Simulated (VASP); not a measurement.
A run of VASP 6.6.1:

File POSCAR:

```
Sr2SnGe2
1.0
    2.0306013375     -7.7564741707      0.0000000000
    2.0306013375      7.7564741707      0.0000000000
    0.0000000000      0.0000000000      4.6901680725
Sr Ge Sn
2 2 1
Direct
    0.3683158200      0.6316841800      0.5000000000
    0.6316841800      0.3683158200      0.5000000000
    0.2015866900      0.7984133100      0.0000000000
    0.7984133100      0.2015866900      0.0000000000
    0.0000000000      0.0000000000      0.0000000000
```

Contents of INCAR.step1:

```
SYSTEM = Sr2SnGe2
ALGO = Normal ; EDIFF = 1E-4
ENCUT = 520 ; GGA = PE
ISMEAR = 0 ; LASPH = .TRUE.
LCHARG = .FALSE. ; LREAL = .FALSE.
LWAVE = .TRUE. ; NBANDS = 39
NELM = 100 ; PREC = Accurate
SIGMA = 0.1
```

File INCAR.step2:

```
SYSTEM = Sr2SnGe2
ALGO = Normal ; EDIFF = 1E-6
ENCUT = 520 ; ISIF = 2
ISMEAR = 0 ; ISTART = 1
LASPH = .TRUE. ; LCHARG = .FALSE.
LMIXTAU = .TRUE. ; LREAL = .FALSE.
LWAVE = .FALSE. ; METAGGA = R2SCAN
NBANDS = 39 ; NELM = 100
PREC = Accurate ; SIGMA = 0.1
```

KPOINTS

```
k-points
0
G
  4 4 4
  0 0 0
```

Potentials or basis: VASP PAW PBE potentials, release 64 (Sr_sv, Ge_d, Sn_d).

Run with:

```console
$ cat potpaw_PBE.64/Sr_sv/POTCAR potpaw_PBE.64/Ge_d/POTCAR potpaw_PBE.64/Sn_d/POTCAR > POTCAR
$ cp INCAR.step1 INCAR
$ mpirun -np 1 vasp_std > vasp.out
$ cp INCAR.step2 INCAR
$ mpirun -np 1 vasp_std > vasp.out
```

Hardware: 1 thread of AMD EPYC 9R45 96-Core Processor (Zen 5), on a shared host.

Question: How long does it take, and how much memory?

Answer: Wall time 7 min on 1 thread of AMD EPYC 9R45 96-Core Processor (Zen 5) (shared host), peak memory 0.41 GiB. Counts: scf iterations 9, k points 21.
